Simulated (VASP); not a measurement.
# HfS2: the band gap up a ladder of functionals, part 5 of 6

How far up the ladder of functionals must one climb to get the gap of HfS2 right? LASPH is on for some levels and off for others; the table marks which. The start is a computed cell from the Materials Project.

VASP 6.6.1, plane waves and PAW; the level of theory is named at each step.

So far, least gap on mesh and path (eV): step 2 (bands, level LDA, k 4×4×3) 1.00; step 4 (bands, level PBE, k 4×4×3) 1.17; step 5 (bands, level TB-mBJ, k 4×4×3) 1.99; step 7 (bands, level HSE06, k 4×4×3) 2.00; step 8 (bands, level PBE0, k 4×4×3) 2.68.

## (10) Bands with PBE-EpsX, k 4×4×3

This step: PBE-EpsX, exact-exchange share 1/8.076; plane waves and PAW (Hf_pv, S) (VASP 6.6.1).

Here the share of exact exchange is set to the inverse of the computed dielectric constant, since screening weakens exchange. A prediction first. If the gap is linear in the share of exact exchange, PBE (1.17 eV at 0) and PBE0 (2.68 eV at 0.250) give a slope of 6.05 eV per unit share, so a share of 0.124 should give 1.92 eV.

INCAR

```
SYSTEM = HfS2
PREC = Accurate
ENCUT = 400
EDIFF = 1E-06
NELM = 100
ISMEAR = 0
SIGMA = 0.02
LREAL = .FALSE.
ALGO = Normal
LHFCALC = .TRUE.
AEXX = 0.124
GGA = PE
LASPH = .TRUE.
NBANDS = 17
PRECFOCK = Fast
HFRCUT = -1
LORBIT = 11
LWAVE = .FALSE.
LCHARG = .FALSE.
KPAR = 4
```

POSCAR

```
HfS2
1.0
    3.6396641800      0.0000000000      0.0000000000
   -1.8198320900      3.1520416411      0.0000000000
    0.0000000000      0.0000000000      6.0555624700
Hf S
1 2
Direct
    0.0000000000      0.0000000000      0.0000000000
    0.6666666700      0.3333333300      0.7639520500
    0.3333333300      0.6666666700      0.2360479500
```

KPOINTS

```
Automatic mesh
0
Gamma
4 4 3
0 0 0
```

KPOINTS_OPT

```
Line mode
6
Line-mode
Reciprocal
  0.00000000   0.00000000   0.00000000 GAMMA
  0.50000000   0.00000000   0.00000000 M

  0.50000000   0.00000000   0.00000000 M
  0.33333333   0.33333333   0.00000000 K

  0.33333333   0.33333333   0.00000000 K
  0.00000000   0.00000000   0.00000000 GAMMA

  0.00000000   0.00000000   0.00000000 GAMMA
  0.00000000   0.00000000   0.50000000 A

  0.00000000   0.00000000   0.50000000 A
  0.50000000   0.00000000   0.50000000 L

  0.50000000   0.00000000   0.50000000 L
  0.33333333   0.33333333   0.50000000 H

  0.33333333   0.33333333   0.50000000 H
  0.00000000   0.00000000   0.50000000 A

  0.50000000   0.00000000   0.50000000 L
  0.50000000   0.00000000   0.00000000 M

  0.33333333   0.33333333   0.00000000 K
  0.33333333   0.33333333   0.50000000 H
```

Potentials, in the order of the species: Hf_pv and S (PBE family, release 64).

On the command line:

```sh
$ mpirun -np 4 vasp_std
```

Numbers of over 12 decimals in the logs are rounded to 6 here.

The log of the run:

```text
[... set-up lines as in an earlier step ...]
 entering main loop
       N       E                     dE             d eps       ncg     rms          rms(c)
DAV:   1    -0.258709271569E+02   -0.25871E+02   -0.17619E-01   358   0.232E+00    0.123E+00
DAV:   2    -0.258675378608E+02    0.33893E-02   -0.12677E-02   331   0.722E-01    0.951E-01
DAV:   3    -0.258672220156E+02    0.31585E-03   -0.41635E-03   368   0.362E-01    0.909E-01
DAV:   4    -0.258671612742E+02    0.60741E-04   -0.28461E-04   409   0.115E-01    0.565E-01
DAV:   5    -0.258671283417E+02    0.32932E-04   -0.10010E-04   387   0.497E-02    0.323E-01
DAV:   6    -0.258671257157E+02    0.26260E-05   -0.18789E-05   409   0.243E-02    0.188E-01
DAV:   7    -0.258671248678E+02    0.84798E-06   -0.20884E-06   301   0.994E-03
   1 F= -.25867125E+02 E0= -.25867125E+02  d E =-.657418E-43
 Start KPOINTS_OPT (optional k-point list driver)
k-point batch [1-9\54]
       N       E                     dE             ncg
DAV:   1    -0.933444721427E+03   -0.48904E+04      306
DAV:   2    -0.188002382243E+04   -0.94658E+03      397
DAV:   3    -0.194563386608E+04   -0.65610E+02      402
DAV:   4    -0.194690050301E+04   -0.12666E+01      423
DAV:   5    -0.194691982595E+04   -0.19323E-01      436
DAV:   6    -0.194692038252E+04   -0.55658E-03      428
DAV:   7    -0.194692040260E+04   -0.20071E-04      420
DAV:   8    -0.194692040346E+04   -0.86869E-06      364
[...]
k-point batch [46-54\54]
       N       E                     dE             ncg
DAV:   1    -0.101613386853E+04   -0.72088E+04      306
DAV:   2    -0.192166793290E+04   -0.90553E+03      404
DAV:   3    -0.197836807633E+04   -0.56700E+02      402
DAV:   4    -0.197924571806E+04   -0.87764E+00      426
DAV:   5    -0.197925963065E+04   -0.13913E-01      417
DAV:   6    -0.197926001331E+04   -0.38266E-03      410
DAV:   7    -0.197926002560E+04   -0.12295E-04      402
DAV:   8    -0.197926002602E+04   -0.41925E-06      314
```

Elapsed: 5.3 min, on 4 MPI ranks of AMD EPYC 7R43, shared host; peak memory 0.57 GiB; 21 min of CPU time.

OUTCAR, selected parts (step 10):

```text
 POSITION                                       TOTAL-FORCE (eV/Angst)
 -----------------------------------------------------------------------------------
      0.00000      0.00000      0.00000        -0.000000      0.000000      0.000000
      1.81983      1.05068      4.62616         0.000000     -0.000000     -0.013271
     -0.00000      2.10136      1.42940        -0.000000      0.000000      0.013271
 -----------------------------------------------------------------------------------
    total drift:                               -0.000001      0.000001     -0.000001

  FREE ENERGIE OF THE ION-ELECTRON SYSTEM (eV)
  ---------------------------------------------------
  free  energy   TOTEN  =       -25.8671248678 eV

  energy  without entropy=      -25.8671248678  energy(sigma->0) =      -25.86712487

[... 2 parts as in an earlier step ...]

[... 1 further part left out ...]
[key lines of the parts left out:]
E-fermi :   2.5693
```

The share of exact exchange rests on that dielectric constant; a constant that is too large makes it too small.

Electronic bands along the path, in eV, zero at the valence-band top; v1 is the highest filled band, c1 the lowest empty one:

```tsv
point	v4	v3	v2	v1	c1	c2	c3	c4
Γ	-2.94	-0.07	-0.06	-0.06	2.80	2.80	3.52	6.40
0.60 of the way	-3.12	-2.61	-1.20	-0.74	2.31	4.35	4.64	6.65
M	-2.61	-2.53	-1.87	-1.35	2.05	4.93	4.94	7.26
0.40 of the way	-2.50	-2.45	-2.06	-1.73	2.70	4.71	4.77	6.69
K	-3.67	-2.17	-2.17	-1.76	3.40	4.60	4.60	6.58
0.40 of the way	-3.20	-2.56	-2.01	-0.85	3.12	3.83	5.07	5.78
Γ	-2.94	-0.07	-0.06	-0.06	2.80	2.80	3.52	6.39
0.40 of the way	-2.93	-0.61	-0.10	-0.10	2.79	2.79	3.65	6.54
A	-2.91	-1.69	-0.16	-0.16	2.77	2.77	3.78	6.77
0.60 of the way	-2.65	-2.35	-1.14	-0.86	2.20	4.41	4.76	6.25
L	-2.72	-2.42	-1.16	-0.98	1.90	4.92	4.98	6.67
0.40 of the way	-2.60	-2.49	-1.77	-1.16	2.47	4.78	4.79	6.49
H	-3.82	-2.18	-1.88	-1.88	3.58	4.30	4.30	7.09
0.60 of the way	-2.78	-1.96	-1.32	-0.75	3.19	3.19	4.88	5.84
A	-2.91	-1.69	-0.16	-0.16	2.77	2.77	3.78	6.77
jump to L	-2.72	-2.42	-1.16	-0.98	1.90	4.92	4.98	6.67
0.60 of the way	-2.65	-2.48	-1.53	-1.28	2.01	4.93	4.95	6.85
M	-2.61	-2.53	-1.87	-1.35	2.05	4.93	4.94	7.26
jump to K	-3.67	-2.17	-2.17	-1.76	3.40	4.60	4.60	6.58
0.40 of the way	-3.72	-2.07	-2.07	-1.90	3.46	4.49	4.49	6.75
H	-3.82	-2.18	-1.88	-1.88	3.58	4.30	4.30	7.09
```

Of the projections kept (Hf, S), the largest for each band there; the rest of the weight can lie on other orbitals:

```tsv
point	v4	v3	v2	v1	c1	c2	c3	c4
Γ	S 0.54	S 0.98	S 0.93	S 0.93	Hf 0.99	Hf 0.99	Hf 0.90	S 0.62
M	S 0.59	S 0.65	S 0.85	S 0.81	Hf 0.80	Hf 1.00	Hf 0.98	Hf 0.89
K	S 0.62	S 0.73	S 0.73	S 0.76	Hf 0.98	Hf 0.80	Hf 0.80	Hf 0.88
Γ	S 0.54	S 0.98	S 0.93	S 0.93	Hf 0.99	Hf 0.99	Hf 0.90	S 0.64
A	S 0.54	S 0.96	S 0.93	S 0.93	Hf 0.99	Hf 0.99	Hf 0.82	Hf 0.63
L	S 0.60	S 0.66	S 0.81	S 0.86	Hf 0.86	Hf 1.00	Hf 0.98	Hf 0.60
```

The electronic bands as a text plot (rows in eV, shown from -5.2 to 5.7 only):

```
    5.5 |                            ++
    5.0 |      +++      ++               ++++   ++++++   ++++
    4.6 |    +++  ++++++  ++         +++++  +++              +++
    4.1 |  ++         ++            +         ++      ++        +
    3.7 |++++           ++  ++++++++ ++        +++      +     +++
    3.2 | +        +++++++++++      +         + ++++++++     +
    2.8 |++++     +           +++++++++      +        +++
    2.3 |    +++ +                     ++   +
    1.8 |       +                        +++             ++++
    1.4 |
    0.9 |
    0.5 |
    0.0 |****               ********                    *
   -0.4 | *               **** **   *                 **
   -0.9 | *****         **  **   *  ********      ****** *
   -1.3 |    ****     **  **      * *  *******  **  **** ****
   -1.8 |       ******             * **     ******  **  *   *****
   -2.2 |  **     **********           *****  ******     **  ****
   -2.7 | **********  ********      **********    ****** ****
   -3.1 |**********   ****  *********           **      *  **
   -3.6 |          *********        ***********     **** **  ***
   -4.0 |    **      *  ****      **   **      *******  *    ****
   -4.5 | ***      ** **    **  **           ** **
   -4.9 |*     ****           **         ****            ****
         Γ      M    K        Γ   A       L    H       A|L M|K  H
```

The gap is 1.90 eV, indirect. Against LDA that is +0.90 eV; this run took 13 times the core time, on fewer points of the path. The straight line predicted 1.92 eV, which is +0.02 eV off.

## (11) Bands with PBE + SOC

This step: PBE, spin-orbit coupling; plane waves and PAW (Hf_pv, S) (VASP 6.6.1).

Spin-orbit coupling needs spinors and the noncollinear program, where each band holds one electron.

INCAR

```
SYSTEM = HfS2
PREC = Accurate
ENCUT = 400
EDIFF = 1E-06
NELM = 100
ISMEAR = 0
SIGMA = 0.02
LREAL = .FALSE.
ALGO = Normal
GGA = PE
LNONCOLLINEAR = .TRUE.
MAGMOM = 0 0 0 0 0 0 0 0 0
NBANDS = 34
GGA_COMPAT = .FALSE.
LASPH = .TRUE.
LSORBIT = .TRUE.
LMAXMIX = 4
LORBIT = 11
LWAVE = .FALSE.
LCHARG = .FALSE.
KPAR = 4
```

POSCAR is that of step 10.

KPOINTS

```
Automatic mesh
0
Gamma
7 7 4
0 0 0
```

Edit KPOINTS_OPT of step 10 so:

```diff
@@ -1,3 +1,3 @@
 Line mode
-6
+16
 Line-mode
```

On the command line:

```sh
$ mpirun -np 4 vasp_ncl
```

The log of the run:

```text
[... set-up lines as in an earlier step ...]
 entering main loop
       N       E                     dE             d eps       ncg     rms          rms(c)
DAV:   1     0.959385093579E+02    0.95939E+02   -0.91869E+03  1992   0.940E+02
DAV:   2    -0.184297761486E+02   -0.11437E+03   -0.10950E+03  2448   0.241E+02
DAV:   3    -0.252710271296E+02   -0.68413E+01   -0.67783E+01  2432   0.510E+01
DAV:   4    -0.254034654608E+02   -0.13244E+00   -0.13226E+00  2528   0.831E+00
[...]
DAV:  13    -0.235569271328E+02   -0.10298E-04   -0.12490E-05  2100   0.226E-02    0.520E-02
DAV:  14    -0.235569282072E+02   -0.10744E-05   -0.82107E-06  2430   0.163E-02    0.999E-03
DAV:  15    -0.235569292058E+02   -0.99863E-06   -0.16317E-06  2012   0.810E-03
   1 F= -.23556929E+02 E0= -.23556929E+02  d E =-.136363E-17  mag=    -0.0000    -0.0000     0.0000
 Start KPOINTS_OPT (optional k-point list driver)
k-point batch [1-28\144]
       N       E                     dE             ncg
DAV:   1    -0.228683084877E+04   -0.14324E+05     2056
DAV:   2    -0.533536941610E+04   -0.30485E+04     2438
DAV:   3    -0.551258077385E+04   -0.17721E+03     2440
DAV:   4    -0.551649232154E+04   -0.39115E+01     2440
DAV:   5    -0.551658848378E+04   -0.96162E-01     2524
DAV:   6    -0.551659139635E+04   -0.29126E-02     2504
DAV:   7    -0.551659149265E+04   -0.96306E-04     2530
DAV:   8    -0.551659149712E+04   -0.44701E-05     2102
DAV:   9    -0.551659149737E+04   -0.24553E-06     1726
[...]
k-point batch [141-144\144]
       N       E                     dE             ncg
DAV:   1     0.160448550340E+05   -0.32012E+04      288
DAV:   2     0.156163459102E+05   -0.42851E+03      344
DAV:   3     0.155924619864E+05   -0.23884E+02      352
DAV:   4     0.155920176446E+05   -0.44434E+00      352
DAV:   5     0.155920087765E+05   -0.88682E-02      352
DAV:   6     0.155920085159E+05   -0.26052E-03      358
DAV:   7     0.155920085062E+05   -0.97485E-05      344
DAV:   8     0.155920085058E+05   -0.38796E-06      310
```

Elapsed: 2 min, on 4 MPI ranks; peak memory 1.2 GiB; 7.9 min of CPU time.

Parts of OUTCAR (step 11):

```text
  Total        0.4322190      0.4322190      0.8358506      0.0000000      0.0000000      0.0000000
  in kB        9.9679693      9.9679693     19.2766479      0.0000000      0.0000000      0.0000000
  external PRESSURE =      13.0708622 kB  Pullay stress =       0.0000000 kB

 POSITION                                       TOTAL-FORCE (eV/Angst)
 -----------------------------------------------------------------------------------
      0.00000      0.00000      0.00000         0.000000      0.000000     -0.000000
      1.81983      1.05068      4.62616        -0.000000      0.000000     -0.152586
     -0.00000      2.10136      1.42940        -0.000000      0.000000      0.152586
 -----------------------------------------------------------------------------------
    total drift:                               -0.000000     -0.000000      0.000000

  FREE ENERGIE OF THE ION-ELECTRON SYSTEM (eV)
  ---------------------------------------------------
  free  energy   TOTEN  =       -23.5569292058 eV

  energy  without entropy=      -23.5569292058  energy(sigma->0) =      -23.55692921

 magnetization (x)
# of ion       s       p       d       tot
------------------------------------------
    1       -0.000   0.000   0.000   0.000
    2        0.000  -0.000   0.000  -0.000
    3        0.000   0.000   0.000   0.000
--------------------------------------------------
tot          0.000  -0.000   0.000  -0.000

 magnetization (y)
# of ion       s       p       d       tot
------------------------------------------
    1       -0.000   0.000   0.000  -0.000
    2        0.000  -0.000   0.000  -0.000
    3        0.000   0.000   0.000   0.000
--------------------------------------------------
tot          0.000  -0.000   0.000  -0.000

 magnetization (z)
# of ion       s       p       d       tot
------------------------------------------
    1        0.000   0.000   0.000   0.000
    2        0.000   0.000   0.000   0.000
    3        0.000   0.000   0.000   0.000
--------------------------------------------------
tot          0.000   0.000   0.000   0.000

[... 1 part as in an earlier step ...]

[... 2 further parts left out ...]
[key lines of the parts left out:]
E-fermi :   3.0065
```

LASPH is switched on together with spin-orbit coupling, so the change from the scalar run holds both.

The electronic bands at the labelled points (eV, zero at the valence-band top; v1 is the highest filled band, c1 the lowest empty one):

```tsv
point	v4	v3	v2	v1	c1	c2	c3	c4
Γ	-0.04	-0.04	0.00	0.00	1.95	1.95	1.99	1.99
0.53 of the way	-1.06	-1.06	-0.50	-0.50	1.62	1.62	3.28	3.28
M	-1.78	-1.78	-1.23	-1.23	1.29	1.29	3.89	3.89
0.53 of the way	-2.13	-2.13	-1.57	-1.57	2.21	2.21	3.62	3.62
K	-2.04	-2.04	-1.61	-1.61	2.57	2.57	3.58	3.58
0.47 of the way	-1.73	-1.73	-0.61	-0.61	2.25	2.25	2.86	2.86
Γ	-0.04	-0.04	0.00	0.00	1.95	1.95	1.99	1.99
0.47 of the way	-0.17	-0.17	-0.04	-0.04	1.95	1.95	1.98	1.98
A	-0.22	-0.22	-0.09	-0.09	1.94	1.94	1.96	1.96
0.47 of the way	-0.97	-0.97	-0.73	-0.73	1.64	1.64	3.16	3.16
L	-1.13	-1.13	-0.87	-0.87	1.15	1.15	3.90	3.90
0.47 of the way	-1.79	-1.79	-1.16	-1.16	1.85	1.85	3.71	3.71
H	-1.79	-1.79	-1.78	-1.78	2.73	2.73	3.31	3.31
0.53 of the way	-1.55	-1.55	-0.70	-0.70	2.36	2.36	2.50	2.50
A	-0.22	-0.22	-0.09	-0.09	1.94	1.94	1.96	1.96
jump to L	-1.13	-1.13	-0.87	-0.87	1.15	1.15	3.90	3.90
0.53 of the way	-1.41	-1.41	-1.13	-1.13	1.25	1.25	3.89	3.89
M	-1.78	-1.78	-1.23	-1.23	1.29	1.29	3.89	3.89
jump to K	-2.04	-2.04	-1.61	-1.61	2.57	2.57	3.58	3.58
0.47 of the way	-1.93	-1.93	-1.78	-1.78	2.65	2.65	3.46	3.46
H	-1.79	-1.79	-1.78	-1.78	2.73	2.73	3.31	3.31
```

Of the projections kept (Hf, S), the largest for each band there; the rest of the weight can lie on other orbitals:

```tsv
point	v4	v3	v2	v1	c1	c2	c3	c4
Γ	S 0.96	S 0.96	S 0.94	S 0.94	Hf 0.99	Hf 0.99	Hf 0.97	Hf 0.97
M	S 0.85	S 0.85	S 0.83	S 0.83	Hf 0.78	Hf 0.78	Hf 0.99	Hf 0.99
K	S 0.72	S 0.72	S 0.77	S 0.77	Hf 0.98	Hf 0.98	Hf 0.78	Hf 0.78
Γ	S 0.96	S 0.96	S 0.94	S 0.94	Hf 0.99	Hf 0.99	Hf 0.97	Hf 0.97
A	S 0.92	S 0.92	S 0.94	S 0.94	Hf 0.99	Hf 0.99	Hf 0.97	Hf 0.97
L	S 0.81	S 0.81	S 0.86	S 0.86	Hf 0.85	Hf 0.85	Hf 0.99	Hf 0.99
```

The gap is 1.15 eV, indirect, from Γ to L. Against PBE that is -0.02 eV, on another mesh; this run took 4.6 times the core time. The gap lies -0.81 eV from the measured 1.96 eV.

## (12) Starting orbitals for the hybrid with PBE + SOC

Again a semilocal start for the hybrid that follows.

Edit INCAR of step 11 so:

```diff
@@ -3,3 +3,3 @@
 ENCUT = 400
-EDIFF = 1E-06
+EDIFF = 1E-05
 NELM = 100
@@ -18,3 +18,3 @@
 LORBIT = 11
-LWAVE = .FALSE.
+LWAVE = .TRUE.
 LCHARG = .FALSE.
```

POSCAR is that of step 11.

KPOINTS

```
Automatic mesh
0
Gamma
4 4 3
0 0 0
```

On the command line:

```sh
$ mpirun -np 4 vasp_ncl
```

The log of the run:

```text
[... set-up lines as in an earlier step ...]
 entering main loop
       N       E                     dE             d eps       ncg     rms          rms(c)
DAV:   1     0.975603952483E+02    0.97560E+02   -0.91800E+03   644   0.938E+02
DAV:   2    -0.182316110014E+02   -0.11579E+03   -0.11022E+03   776   0.242E+02
DAV:   3    -0.252405076160E+02   -0.70089E+01   -0.69520E+01   776   0.515E+01
DAV:   4    -0.253734896611E+02   -0.13298E+00   -0.13274E+00   822   0.835E+00
DAV:   5    -0.253760910478E+02   -0.26014E-02   -0.26004E-02   812   0.112E+00    0.558E+01
DAV:   6    -0.235815460937E+02    0.17945E+01   -0.35850E+00   688   0.108E+01    0.390E+01
DAV:   7    -0.234881335416E+02    0.93413E-01   -0.95085E-01   764   0.625E+00    0.191E+01
DAV:   8    -0.235178041926E+02   -0.29671E-01   -0.13763E-01   802   0.201E+00    0.336E+00
DAV:   9    -0.234854205541E+02    0.32384E-01   -0.98787E-02   696   0.183E+00    0.942E-01
DAV:  10    -0.234855134095E+02   -0.92855E-04   -0.15468E-02   746   0.715E-01    0.491E-01
DAV:  11    -0.234855387745E+02   -0.25365E-04   -0.71396E-04   740   0.158E-01    0.128E-01
DAV:  12    -0.234855579854E+02   -0.19211E-04   -0.25644E-05   764   0.354E-02    0.629E-02
DAV:  13    -0.234855700024E+02   -0.12017E-04   -0.15355E-05   596   0.263E-02    0.566E-02
DAV:  14    -0.234855707675E+02   -0.76504E-06   -0.66725E-06   494   0.164E-02
   1 F= -.23485571E+02 E0= -.23485571E+02  d E =-.695132E-57  mag=    -0.0000    -0.0000     0.0000
 writing wavefunctions
```

Run time: 21 s. Hardware: 4 MPI ranks; peak memory 0.85 GiB; 79 s of CPU time.

OUTCAR, selected parts (step 12):

```text
   k-points           NKPTS =      9   k-points in BZ     NKDIM =      9   number of bands    NBANDS=     34

   NELECT =      22.0000    total number of electrons

 E-fermi :   3.1361

 k-point     1 :       0.0000    0.0000    0.0000
  band No.  band energies     occupation
    ...
     18       2.7216      1.00000
     19       2.8701      1.00000
     20       2.8701      1.00000
     21       2.9140      1.00000
     22       2.9140      1.00000
     23       4.8263      0.00000
     24       4.8263      0.00000
     25       4.8721      0.00000
     26       4.8721      0.00000
     27       5.5884      0.00000
    ...

  Total        0.6781406      0.6781406      0.7707384     -0.0000000     -0.0000000      0.0000000
  in kB       15.6394896     15.6394896     17.7750095     -0.0000000     -0.0000000      0.0000000
  external PRESSURE =      16.3513296 kB  Pullay stress =       0.0000000 kB

 POSITION                                       TOTAL-FORCE (eV/Angst)
 -----------------------------------------------------------------------------------
      0.00000      0.00000      0.00000        -0.000000      0.000000      0.000000
      1.81983      1.05068      4.62616        -0.000000     -0.000000     -0.133177
     -0.00000      2.10136      1.42940         0.000000      0.000000      0.133177
 -----------------------------------------------------------------------------------
    total drift:                               -0.000000     -0.000000      0.000000

  FREE ENERGIE OF THE ION-ELECTRON SYSTEM (eV)
  ---------------------------------------------------
  free  energy   TOTEN  =       -23.4855707675 eV

  energy  without entropy=      -23.4855707675  energy(sigma->0) =      -23.48557077

 Spin-Orbit-Coupling matrix elements
 Ion:    1  E_soc:     -1.2837440
 Ion:    2  E_soc:     -0.0030022
 Ion:    3  E_soc:     -0.0030022

 magnetization (x)
# of ion       s       p       d       tot
------------------------------------------
    1       -0.000  -0.000   0.000  -0.000
    2       -0.000   0.000   0.000   0.000
    3        0.000   0.000   0.000   0.000
--------------------------------------------------
tot         -0.000   0.000   0.000   0.000

 magnetization (y)
# of ion       s       p       d       tot
------------------------------------------
    1        0.000  -0.000   0.000  -0.000
    2        0.000   0.000   0.000   0.000
    3       -0.000   0.000   0.000  -0.000
--------------------------------------------------
tot          0.000   0.000   0.000   0.000

 magnetization (z)
# of ion       s       p       d       tot
------------------------------------------
    1        0.000   0.000  -0.000  -0.000
    2        0.000   0.000   0.000   0.000
    3        0.000   0.000   0.000   0.000
--------------------------------------------------
tot          0.000   0.000  -0.000  -0.000

[... 7 parts as in an earlier step ...]

[... 9 further parts left out ...]
```

This step gave:

```
SCF cycles                     : 14
irreducible k-points           : 9
free energy (TOTEN)            : -23.49 eV
Fermi energy                   : 3.136 eV
pressure                       : 1.635 GPa
conduction bottom at k         : 0.5, 0, 0.3333
least direct gap at k          : 0, 0, 0
gap on the k-mesh              : 1.171 eV
least direct gap on the k-mesh : 1.912 eV
```

On-site spin-orbit energy by atom:

```tsv
atom	on-site spin-orbit energy (eV)
Hf1	-1.28
S2	0.00
S3	0.00
```

Force by atom:

```tsv
atom	x (eV/Å)	y (eV/Å)	z (eV/Å)	size
Hf1	0.000	0.000	0.000	0.000
S2	0.000	0.000	-0.133	0.133
S3	0.000	0.000	0.133	0.133
```

The run ends at a pressure of 1.64 GPa, with forces up to 0.13 eV/Å.

(Part 5 of 6 ends here.)

[Lines on the potential files, build, host, timing and source positions are cut from VASP's logs without a mark.]

[Logs are printed without paths, hosts, clocks, repeated set-up lines and the standing remarks that a program may print on its own settings, such as how far it seeks lower states.]

[Hosts, paths, dates, database ids (printed as entryN), source tags and the programs' standing remarks are cut or masked in the printed files.]

[A measured line is paired with the nearest computed mode of its activity, which favours agreement.]

[In band tables of VASP the shares of atoms and orbitals are scaled to a sum of 1 inside the atoms' spheres.]
